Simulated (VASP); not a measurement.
# SrB6 (P6/mmm) in VASP: further runs, part 2 of 2

VASP 6.6.1. The steps go on from the part before.

### 4 Single point, PBE+D3(BJ)

This run uses another cell than the first one, of 12.26 Å³/atom.

Contents of INCAR:

```
SYSTEM = SrB6
ALGO     = Normal         ! electronic algorithm
EDIFF    = 1E-6           ! SCF threshold, eV
ENCUT    = 520            ! plane-wave cutoff, eV
GGA      = PE             ! functional
ISIF     = 2              ! what is computed and relaxed
ISMEAR   = 0              ! smearing method
IVDW     = 12             ! dispersion correction
LASPH    = .TRUE.         ! aspherical terms in the spheres
LCHARG   = .TRUE.         ! write CHGCAR
LELF     = .TRUE.         ! ELF
LREAL    = .FALSE.        ! projectors in reciprocal space
LVHAR    = .TRUE.       
LWAVE    = .FALSE.        ! write WAVECAR
NBANDS   = 23             ! bands
NELM     = 100            ! most SCF steps
PREC     = Accurate       ! precision mode
SIGMA    = 0.1            ! smearing width, eV
```

Contents of KPOINTS:

```
k-points
0
G
  6 6 6
  0 0 0
```

Contents of POSCAR:

```
SrB6
1.0
    5.2840282200      0.0000000000      0.0000000000
   -2.6420141100      4.5761026800      0.0000000000
    0.0000000000      0.0000000000      3.5483362300
Sr B
1 6
Direct
    0.0000000000      0.0000000000      0.5000000000
    0.0000000000      0.3333333300      0.0000000000
    0.6666666700      0.6666666700      0.0000000000
    0.3333333300      0.0000000000      0.0000000000
    0.3333333300      0.3333333300      0.0000000000
    0.0000000000      0.6666666700      0.0000000000
    0.6666666700      0.0000000000      0.0000000000
```

Potentials or basis: VASP PAW PBE potentials, release 64 (Sr_sv, B).

Run with:

```console
cat potpaw_PBE.64/Sr_sv/POTCAR potpaw_PBE.64/B/POTCAR > POTCAR
mpirun -np 1 vasp_std > vasp.out
```

OUTCAR:

```text
SYSTEM = SrB6
   EDIFF = 1E-6
   ENCUT = 520
   GGA = PE
   ISIF = 2
   ISMEAR = 0
   IVDW = 12
   LASPH = .TRUE.
   LREAL = .FALSE.
   NELM = 100
   PREC = Accurate
 IVDW          = 12

 ion  position               nearest neighbor table
   1  0.000  0.000  0.500-   4 2.50   7 2.50   4 2.50   7 2.50   6 2.50   3 2.50   2 2.50   3 2.50
                             2 2.50   5 2.50   6 2.50   5 2.50
   2  0.000  0.333  0.000-   5 1.76   7 1.76   6 1.76   1 2.50   1 2.50
   3  0.667  0.667  0.000-   6 1.76   7 1.76   5 1.76   1 2.50   1 2.50
   4  0.333  0.000  0.000-   5 1.76   6 1.76   7 1.76   1 2.50   1 2.50
   5  0.333  0.333  0.000-   2 1.76   4 1.76   3 1.76   1 2.50   1 2.50
   6  0.000  0.667  0.000-   3 1.76   4 1.76   2 1.76   1 2.50   1 2.50
[... 841 lines left out ...]
  in kB     -30.79913   -30.79913   358.45640     0.00000    -0.00000    -0.00000
  external pressure =       98.95 kB  Pullay stress =        0.00 kB

 VOLUME and BASIS-vectors are now :
 -----------------------------------------------------------------------------
  energy-cutoff  :      520.00
  volume of cell :       85.80
      direct lattice vectors                 reciprocal lattice vectors
     5.284028220  0.000000000  0.000000000     0.189249557  0.109263283  0.000000000
    -2.642014110  4.576102680  0.000000000     0.000000000  0.218526565  0.000000000
     0.000000000  0.000000000  3.548336230     0.000000000  0.000000000  0.281822222

 POSITION                                       TOTAL-FORCE (eV/Angst)
 -----------------------------------------------------------------------------------
      0.00000      0.00000      1.77417        -0.000000      0.000000      0.000000
     -0.88067      1.52537      0.00000        -1.100154      1.905523     -0.000000
      1.76134      3.05074      0.00000        -1.100154     -1.905523     -0.000000
      1.76134      0.00000      0.00000         2.200309      0.000000     -0.000000
      0.88067      1.52537      0.00000         1.100154      1.905523      0.000000
     -1.76134      3.05074      0.00000         1.100154     -1.905523     -0.000000
      3.52269      0.00000      0.00000        -2.200309      0.000000      0.000000
 -----------------------------------------------------------------------------------
    total drift:                                0.000000     -0.000000     -0.000000

  FREE ENERGIE OF THE ION-ELECTRON SYSTEM (eV)
  ---------------------------------------------------
  free  energy   TOTEN  =       -36.1515789692 eV

  energy  without entropy=      -36.1363130214  energy(sigma->0) =      -36.14394600
```

OSZICAR:

```text
N       E                     dE             d eps       ncg     rms          rms(c)
DAV:   1     0.996028543677E+02    0.99603E+02   -0.13136E+04  1288   0.110E+03
DAV:   2    -0.312205488193E+02   -0.13082E+03   -0.12444E+03  1720   0.227E+02
DAV:   3    -0.384771941035E+02   -0.72566E+01   -0.71832E+01  2057   0.437E+01
DAV:   4    -0.386877862601E+02   -0.21059E+00   -0.21024E+00  1854   0.586E+00
DAV:   5    -0.386914217015E+02   -0.36354E-02   -0.36354E-02  1858   0.704E-01    0.397E+01
DAV:   6    -0.354664937091E+02    0.32249E+01   -0.36327E+00  1547   0.859E+00    0.272E+01
DAV:   7    -0.349391486960E+02    0.52735E+00   -0.47283E+00  1540   0.877E+00    0.552E+00
DAV:   8    -0.348413370103E+02    0.97812E-01   -0.77371E-01  1442   0.441E+00    0.107E+00
DAV:   9    -0.348400361388E+02    0.13009E-02   -0.25239E-02  1569   0.913E-01    0.595E-01
DAV:  10    -0.348390272151E+02    0.10089E-02   -0.36133E-03  1884   0.292E-01    0.464E-01
DAV:  11    -0.348392048911E+02   -0.17768E-03   -0.78921E-04  1554   0.168E-01    0.129E-01
DAV:  12    -0.348391966757E+02    0.82154E-05   -0.56856E-05  2110   0.373E-02    0.114E-01
DAV:  13    -0.348392048097E+02   -0.81340E-05   -0.37688E-05  1513   0.347E-02    0.307E-02
DAV:  14    -0.348392056739E+02   -0.86420E-06   -0.12354E-05  2157   0.178E-02    0.978E-03
DAV:  15    -0.348392056760E+02   -0.20891E-08   -0.40763E-07   980   0.406E-03
   1 F= -.36151579E+02 E0= -.36143946E+02  d E =-.152659E-01
```

stdout:

```text
POSCAR found type information on POSCAR SrB
 POSCAR found :  2 types and       7 ions
 scaLAPACK will be used
 LDA part: xc-table for (Slater+PW92), standard interpolation
 POSCAR, INCAR and KPOINTS ok, starting setup
 FFT: planning ... GRIDC
 FFT: planning ... GRID_SOFT
 FFT: planning ... GRID
 WAVECAR not read
 entering main loop
```

Run time: 60 s. Hardware: 1 thread of Intel Xeon Platinum 8488C (Sapphire Rapids), shared host; peak memory 0.23 GiB.

What came out:

| Item | Value |
| --- | --- |
| Free energy | -36.1516 eV |
| Pressure | 9.9 GPa |
| Largest force | 2.200 eV/Å |
| Band gap on the k mesh | zero (bands 14 and 15 overlap by 1.93 eV) |
| Dispersion energy per atom | -0.187 eV |

Forces on the atoms (eV/Å):
```
Sr   0.000  0.000  0.000
B   -1.100  1.906  0.000
B   -1.100 -1.906  0.000
B    2.200  0.000  0.000
B    1.100  1.906  0.000
B    1.100 -1.906  0.000
B   -2.200  0.000  0.000
```

Stress tensor (GPa, compression positive):
```
-3.08  0.00  0.00
 0.00 -3.08  0.00
 0.00  0.00 35.85
```

Levels at points of the mesh, in eV from the Fermi level:
```csv
k point,band 10,band 11,band 12,band 13,band 14,band 15,band 16,band 17,band 18,band 19
"(0.00, 0.00, 0.00)",-4.68,-3.80,-0.27,0.86,0.86,0.92,0.92,3.55,3.55,4.23
"(0.50, 0.00, 0.00)",-1.98,-1.51,-1.10,-0.98,-0.91,0.25,1.13,3.78,4.91,5.00
"(0.00, 0.00, 0.50)",-3.80,-3.40,-2.42,0.02,0.02,1.29,1.29,2.66,2.66,7.01
"(0.50, 0.00, 0.50)",-2.26,-2.22,-2.16,-1.52,-0.73,-0.55,0.66,1.11,2.62,6.01
```

Caveat: the stress differs along the axes, from -3 to 36 GPa; forces of over 1 eV/Å act on the atoms, so gaps and moduli don't describe the material at rest.

### 5 Overview

| task | cell | k mesh | cutoff (eV) | gap on the mesh (eV) | pressure (GPa) | largest force (eV/Å) |
| --- | --- | --- | --- | --- | --- | --- |
| single point | a = 5.059, b = 5.059, c = 4.848 Å, angles 90.0, 90.0, 120.0°, 7 atoms, atomic positions A | 9 × 9 × 8 | 520 | none | 0.1 | 0.01 |
| relaxation of cell and atoms | relaxed from a = 5.059, b = 5.059, c = 4.839 Å, angles 90.0, 90.0, 120.0°, 7 atoms, atomic positions A | 9 × 9 × 8 | 600 | none | 0.0 | 0.01 |
| single point | a = 5.284, b = 5.284, c = 3.548 Å, angles 90.0, 90.0, 120.0°, 7 atoms, atomic positions B | 6 × 6 × 6 | 520 | none | 9.9 | 2.20 |

Alike in all rows: level PBE+D3(BJ); potentials or basis VASP PAW PBE potentials, release 64 (Sr_sv, B); no spin polarisation; smearing gaussian 0.1 eV.

Caveats: the stress differs along the axes, from -3 to 36 GPa (at least some runs); forces of over 1 eV/Å act on the atoms, so gaps and moduli don't describe the material at rest (at least some runs).

Absolute energies hang on the potentials; compare differences alone.
